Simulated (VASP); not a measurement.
# Ga2Au2O3 (a cell with a defect) in VASP: a series of runs

The runs below take Ga2Au2O3 (a cell with a defect) through single point, with PBE.

The COD entry that gives the cell may itself be a prediction, so a difference from it is no test against experiment.

Everything below comes from runs of VASP 6.6.1. Logs are shortened: lines on timing, memory, paths and dates and some standing lists are left out, and cuts for length are marked.

## Step 1: The cell of the first run

The cell holds a defect, 7 atoms: a = 3.049 Å, b = 3.049 Å, c = 12.436 Å, α = 90.00°, β = 90.00°, γ = 120.00°.

## Step 2: Single point, PBE (hop of O into the vacancy)

INCAR reads:

```
PREC = Accurate
ENCUT = 520
EDIFF = 1E-7
ISMEAR = 0
SIGMA = 0.05
LREAL = False
LASPH = True
NELM = 100
ALGO = Fast
ISIF = 2
LWAVE = False
LCHARG = True
GGA = PE
LELF = True
LVHAR = True
NBANDS = 42
```

KPOINTS reads:

```
Automatic mesh
0
Gamma
  5 5 2
```

POSCAR reads:

```
Ga2Au2O3
1.0
    3.0488237397      0.0000000000      0.0000000000
   -1.5244118699      2.6403588102      0.0000000000
    0.0000000000      0.0000000000     12.4356072851
Ga Au O
2 2 3
Direct
   -0.0007607786      1.0008204149      0.9897820603
    1.0013860783      0.9985809466      0.4896115534
    0.2037414227      0.7962039068      0.2579493648
    0.7949275281      0.2050331182      0.7217904035
    0.3271254623      0.6729335396      0.0724968214
    0.5021955974      0.4977531822      0.4897013761
    0.6713843462      0.3286746470      0.9069022317
```

Potentials or basis: VASP PAW PBE potentials, release 64 (Ga_d, Au, O).

Started as:

```sh
> cat potpaw_PBE.64/Ga_d/POTCAR potpaw_PBE.64/Au/POTCAR potpaw_PBE.64/O/POTCAR > POTCAR
> mpirun -np 1 vasp_std > vasp.out
```

OUTCAR:

```text
PREC = Accurate
   ENCUT = 520
   EDIFF = 1E-7
   ISMEAR = 0
   LREAL = False
   LASPH = True
   NELM = 100
   ISIF = 2
   GGA = PE

 ion  position               nearest neighbor table
   1  0.999  0.001  0.990-   5 2.01   7 2.01   5 2.05   5 2.05   7 2.05   7 2.05
   2  0.001  0.999  0.490-   6 1.52   6 1.52   3 3.07   4 3.09
   3  0.204  0.796  0.258-   5 2.40   2 3.07
   4  0.795  0.205  0.722-   7 2.39   2 3.09
   5  0.327  0.673  0.072-   1 2.01   1 2.05   1 2.05   3 2.40
   6  0.502  0.498  0.490-   2 1.52   2 1.52
   7  0.671  0.329  0.907-   1 2.01   1 2.05   1 2.05   4 2.39

  LATTYP: Found a hexagonal cell.
 ALAT       =     3.0488237397
 C/A-ratio  =     4.0788213248

  Lattice vectors:

 A1 = (   3.0488237397,   0.0000000000,   0.0000000000)
 A2 = (  -1.5244118699,   2.6403588102,   0.0000000000)
 A3 = (   0.0000000000,   0.0000000000,  12.4356072851)

Analysis of symmetry for initial positions (statically):
=====================================================================
 Subroutine PRICEL returns:
 Original cell was already a primitive cell.

 Routine SETGRP: Setting up the symmetry group for a
 hexagonal supercell.

 Subroutine GETGRP returns: Found  1 space group operations
 (whereof  1 operations were pure point group operations)
 out of a pool of 24 trial point group operations.

The static configuration has the point symmetry C_1 .

Analysis of symmetry for dynamics (positions and initial velocities):
=====================================================================
 Subroutine PRICEL returns:
 Original cell was already a primitive cell.

 Routine SETGRP: Setting up the symmetry group for a
 hexagonal supercell.

 Subroutine GETGRP returns: Found  1 space group operations
 (whereof  1 operations were pure point group operations)
 out of a pool of 24 trial point group operations.

The dynamic configuration has the point symmetry C_1 .

 Subroutine INISYM returns: Found  1 space group operations
 (whereof  1 operations are pure point group operations),
 and found     1 'primitive' translations

----------------------------------------------------------------------------------------

                                     Primitive cell

  volume of cell :     100.1065

[... 101 lines left out ...]
   NSW    =      0    number of steps for IOM
   IBRION =     -1    ionic relax: 0-MD 1-quasi-New 2-CG
   NFREE  =      0    steps in history (QN), initial steepest desc. (CG)
   ISIF   =      2    stress and relaxation
   ISYM   =      2    0-nonsym 1-usesym 2-fastsym
   POTIM  = 0.5000    time-step for ionic-motion
   TEBEG  =    0.0;   TEEND  =   0.0 temperature during run
   PSTRESS=    0.0 pullay stress
   NELECT =      66.0000    total number of electrons
   NUPDOWN=      -1.0000    fix difference up-down
   EMIN   =  10.00;   EMAX   =-10.00  energy-range for DOS
   EFERMI =   0.00;   METHOD = LEGACY
   ISMEAR =     0;   SIGMA  =   0.05  broadening in eV -4-tet -1-fermi 0-gaus
   EFERMI_NEDOS =   21; number of points for ismear=-14 and -15
   IALGO  =     68    algorithm
   IMIX   =      4    mixing-type and parameters
     AMIX     =   0.40;   BMIX     =  1.00
     AMIX_MAG =   1.60;   BMIX_MAG =  1.00
  volume/ion in A,a.u.               =      14.30        96.51
  Fermi-wavevector in a.u.,A,eV,Ry     =   1.424849  2.692573 27.622460  2.030194
  Thomas-Fermi vector in A             =   2.545296
   LORBIT       =      0    0 simple, 1 ext, 2 COOP (PROOUT), +10 PAW based schemes
   GGA     = PE    functional components
   LHFCALC =     F    Hartree Fock is set to
   AEXX    =    0.0000 exact exchange contribution
   IVDW    =     0    specifies the selected vdW correction
   LEPSILON=     F    determine dielectric tensor
   LRPA    =     F    only Hartree local field effects (RPA)
 non-spin polarized calculation
 RMM-DIIS sequential band-by-band and
 Gauss-broadening in eV      SIGMA  =   0.05
  energy-cutoff  :      520.00
  volume of cell :      100.11
 maximum number of plane-waves:      2712
   NGX = 11   NGY = 11   NGZ = 47

 number of electron      65.9999983 magnetization

 Free energy of the ion-electron system (eV)
  ---------------------------------------------------
  ext. energy  EPLUGINS =         0.00000000
  ---------------------------------------------------
  free energy    TOTEN  =       -29.16550824 eV

  energy without entropy =      -29.15935916  energy(sigma->0) =      -29.16243370

 E-fermi :   5.0759     XC(G=0): -11.2341

 val. band max:        5.0337758026   @ k =  -0.4000   0.2000   0.5000
 cond. band min:       5.0876575131   @ k =   0.0000   0.4000   0.5000
 fundamental gap:      0.0538817105
 Fermi energy:         5.0758821370

 k-point     1 :       0.0000    0.0000    0.0000
  band No.  band energies     occupation
      1     -19.7965      2.00000
      2     -13.4451      2.00000
      3     -11.8674      2.00000
      4     -11.8185      2.00000
      5     -11.7574      2.00000
      6     -11.6455      2.00000
[... 1069 lines left out ...]
     41      13.0503      0.00000
     42      13.9411      0.00000

 [... further k-points ...]

------------------------ aborting loop because EDIFF is reached ----------------------------------------

  FORCE on cell =-STRESS in cart. coord.  units (eV):
  Direction    XX          YY          ZZ          XY          YZ          ZX
  --------------------------------------------------------------------------------------
  -------------------------------------------------------------------------------------
  Total        6.1735047     22.8863050     -5.1439395     14.4737683     -1.1009155      1.9068484
  in kB       98.8052676    366.2891021    -82.3273570    231.6487359    -17.6198543     30.5185914
  external PRESSURE =     127.5890042 kB  Pullay stress =       0.0000000 kB

 VOLUME and BASIS-vectors are now :
 -----------------------------------------------------------------------------
  energy-cutoff  :      520.00
  volume of cell :      100.11
      direct lattice vectors                 reciprocal lattice vectors
     3.048823740  0.000000000  0.000000000     0.327995347  0.189368202  0.000000000
    -1.524411870  2.640358810  0.000000000     0.000000000  0.378736404  0.000000000
     0.000000000  0.000000000 12.435607285     0.000000000  0.000000000  0.080414247

 POSITION                                       TOTAL-FORCE (eV/Angst)
 -----------------------------------------------------------------------------------
      3.04525      0.00217     12.30854        -0.000593      0.000390      0.000669
     -1.51802      2.63661      6.08862        -0.057419      0.028550     -0.048044
     -0.59257      2.10226      3.20776         0.001165     -0.000639      0.008873
      2.11104      0.54136      8.97590         0.001943     -0.001089      0.002181
     -0.02848      1.77679      0.90154         0.002850     -0.001685      0.061805
      0.77233      1.31425      6.08973         0.055367     -0.027407      0.039263
      1.54590      0.86782     11.27788        -0.003312      0.001880     -0.064747
 -----------------------------------------------------------------------------------
    total drift:                               -0.000214      0.000143      0.000017

  FREE ENERGIE OF THE ION-ELECTRON SYSTEM (eV)
  ---------------------------------------------------
  free  energy   TOTEN  =       -29.1655082447 eV

  energy  without entropy=      -29.1593591612  energy(sigma->0) =      -29.16243370
```

OSZICAR:

```text
N       E                     dE             d eps       ncg     rms          rms(c)
DAV:   1     0.748897436318E+03    0.74890E+03   -0.31496E+04  2514   0.243E+03
DAV:   2     0.808642467698E+02   -0.66803E+03   -0.62304E+03  2424   0.659E+02
DAV:   3    -0.302596956541E+02   -0.11112E+03   -0.10772E+03  2546   0.196E+02
[... 11 lines left out ...]
RMM:  15    -0.291655172940E+02   -0.56711E-05   -0.70724E-05  3403   0.383E-02    0.208E-02
RMM:  16    -0.291655091149E+02    0.81791E-05   -0.15893E-05  3579   0.201E-02    0.818E-03
RMM:  17    -0.291655080918E+02    0.10231E-05   -0.53300E-06  3306   0.967E-03    0.219E-03
RMM:  18    -0.291655082123E+02   -0.12053E-06   -0.17470E-06  2876   0.638E-03    0.758E-04
RMM:  19    -0.291655082447E+02   -0.32431E-07   -0.52704E-07  2309   0.354E-03
   1 F= -.29165508E+02 E0= -.29162434E+02  d E =-.614908E-02
```

stdout:

```text
POSCAR found type information on POSCAR GaAuO
 POSCAR found :  3 types and       7 ions
 scaLAPACK will be used
 LDA part: xc-table for (Slater+PW92), standard interpolation
 POSCAR, INCAR and KPOINTS ok, starting setup
 FFT: planning ... GRIDC
 FFT: planning ... GRID_SOFT
 FFT: planning ... GRID
 WAVECAR not read
 entering main loop
```

It took 2.8 min on 1 thread of Intel Xeon Platinum 8259CL at 2.50GHz (Skylake/Cascade Lake), shared host; peak memory 0.28 GiB.

Results:

```
Free energy            : -29.1655 eV
Pressure               : 12.8 GPa
Largest force          : 0.080 eV/Å
Band gap on the k mesh : none (metal or under the smearing width)
```

Forces in eV/Å, atoms in the order of the input:
```
Ga  -0.001  0.000  0.001
Ga  -0.057  0.029 -0.048
Au   0.001 -0.001  0.009
Au   0.002 -0.001  0.002
O    0.003 -0.002  0.062
O    0.055 -0.027  0.039
O   -0.003  0.002 -0.065
```

Caveat: the k mesh is coarse (spacing up to 0.48 Å⁻¹), so the values aren't converged. Spin-orbit coupling is left out, which matters for the levels of Au.

## Step 3: Single point, PBE (hop of O into the vacancy)

INCAR reads:

```
PREC = Accurate
ENCUT = 520
EDIFF = 1E-6
ISMEAR = 0
SIGMA = 0.05
LREAL = F
LASPH = T
NELM = 100
ALGO = Fast
ISIF = 2
LWAVE = F
LCHARG = T
GGA = PE
LELF = T
LVHAR = T
NBANDS = 42
```

KPOINTS reads:

```
regular mesh
0
Gamma
  5 5 2
```

POSCAR reads:

```
Ga2Au2O3
1.0
    3.0488237397      0.0000000000      0.0000000000
   -1.5244118699      2.6403588102      0.0000000000
    0.0000000000      0.0000000000     12.4356072851
Ga Au O
2 2 3
Direct
   -0.0988352780      1.0991134950      0.9947672612
    1.3305147336      0.6691071657      0.4470884190
    0.2757141099      0.7242542160      0.2524039179
    0.5816663264      0.4183154940      0.7341462134
    0.2368832358      0.7633738991      0.0768586510
    0.6618425613      0.3377881811      0.5108202482
    0.5677698919      0.4324915976      0.9150276090
```

Potentials or basis: VASP PAW PBE potentials, release 64 (Ga_d, Au, O).

Started as:

```sh
> cat potpaw_PBE.64/Ga_d/POTCAR potpaw_PBE.64/Au/POTCAR potpaw_PBE.64/O/POTCAR > POTCAR
> mpirun -np 1 vasp_std > vasp.out
```

Wall time 2.4 min (1 thread of Intel Xeon Platinum 8259CL at 2.50GHz (Skylake/Cascade Lake), shared host); peak memory 0.28 GiB.

The run converged. Its results:

- Free energy: -33.8791 eV
- Pressure: -2.1 GPa
- Largest force: 0.089 eV/Å
- Band gap on the k mesh: none (metal or under the smearing width)

Forces on the atoms (eV/Å):
```
Ga   0.027 -0.016  0.008
Ga  -0.073  0.042 -0.028
Au  -0.016  0.009 -0.007
Au   0.053 -0.030 -0.006
O    0.021 -0.012  0.052
O   -0.037  0.022  0.061
O    0.025 -0.015 -0.081
```

Stress tensor (GPa, compression positive):
```
-3.07  0.20 -0.23
 0.20 -2.83  0.13
-0.23  0.13 -0.28
```

Levels at points of the mesh, in eV from the Fermi level:
```csv
k point,band 29,band 30,band 31,band 32,band 33,band 34,band 35,band 36,band 37,band 38
"(0.00, 0.00, 0.00)",-2.62,-1.93,-1.92,-1.58,-1.57,-0.32,0.24,2.65,4.00,5.81
"(0.00, 0.00, 0.50)",-2.62,-1.92,-1.92,-1.59,-1.57,-1.13,1.22,1.93,4.51,5.43
```

Caveat: the k mesh is coarse (spacing up to 0.48 Å⁻¹), so the values aren't converged. Spin-orbit coupling is left out, which matters for the levels of Au.

## Step 4: Single point, PBE (hop of O into the vacancy)

INCAR reads:

```
SYSTEM = Ga2Au2O3
ALGO = Fast ; EDIFF = 1E-6
ENCUT = 520 ; GGA = PE
ISIF = 2 ; ISMEAR = 0
LASPH = .TRUE. ; LCHARG = .FALSE.
LREAL = .FALSE. ; LWAVE = .FALSE.
NBANDS = 42 ; NELM = 100
PREC = Accurate ; SIGMA = 0.05
```

KPOINTS reads:

```
k-points
0
G
  5 5 2
  0 0 0
```

POSCAR reads:

```
Ga2Au2O3
1.0
    3.0488237397      0.0000000000      0.0000000000
   -1.5244118699      2.6403588102      0.0000000000
    0.0000000000      0.0000000000     12.4356072851
Ga Au O
2 2 3
Direct
   -0.0630524488      1.2255186634      0.9952312514
    1.1144732449      0.8434921767      0.4467608113
    0.2084939113      0.8646063524      0.2521184473
    0.6946929671     -0.1755185690      0.7404155494
    0.2697767482      0.8914682319      0.0763734314
    0.7831683657      0.1764597290      0.5083861894
    0.6035582502      0.5628621361      0.9147052282
```

Started as:

```sh
> cat potpaw_PBE.64/Ga_d/POTCAR potpaw_PBE.64/Au/POTCAR potpaw_PBE.64/O/POTCAR > POTCAR
> mpirun -np 1 vasp_std > vasp.out
```

Wall time 2.5 min (1 thread of Intel Xeon Platinum 8488C (Sapphire Rapids), shared host); peak memory 0.27 GiB.

Results (log left out):

- Free energy: -33.7901 eV
- Pressure: -1.7 GPa
- Largest force: 0.090 eV/Å
- Band gap on the k mesh: none (metal or under the smearing width)

Forces in eV/Å, atoms in the order of the input:
```
Ga  -0.002  0.041 -0.015
Ga   0.055 -0.017 -0.067
Au  -0.039  0.026  0.001
Au  -0.001 -0.088 -0.022
O   -0.045  0.022  0.064
O    0.037 -0.029  0.061
O   -0.006  0.045 -0.022
```

Stress tensor (GPa, compression positive):
```
-2.94  0.30  0.24
 0.30 -3.66  1.28
 0.24  1.28  1.47
```

Levels at points of the mesh, in eV from the Fermi level:
```
           k point  band 29  band 30  band 31  band 32  band 33  band 34  band 35  band 36  band 37  band 38
(0.00, 0.00, 0.00)    -2.08    -1.77    -1.73    -1.65    -1.44    -0.30     0.50     2.87     4.23     6.06
(0.00, 0.00, 0.50)    -2.20    -1.77    -1.73    -1.65    -1.44    -0.97     1.41     2.14     4.74     5.69
```

Caveat: the k mesh is coarse (spacing up to 0.48 Å⁻¹), so the values aren't converged.

[end of part 1 of 2]
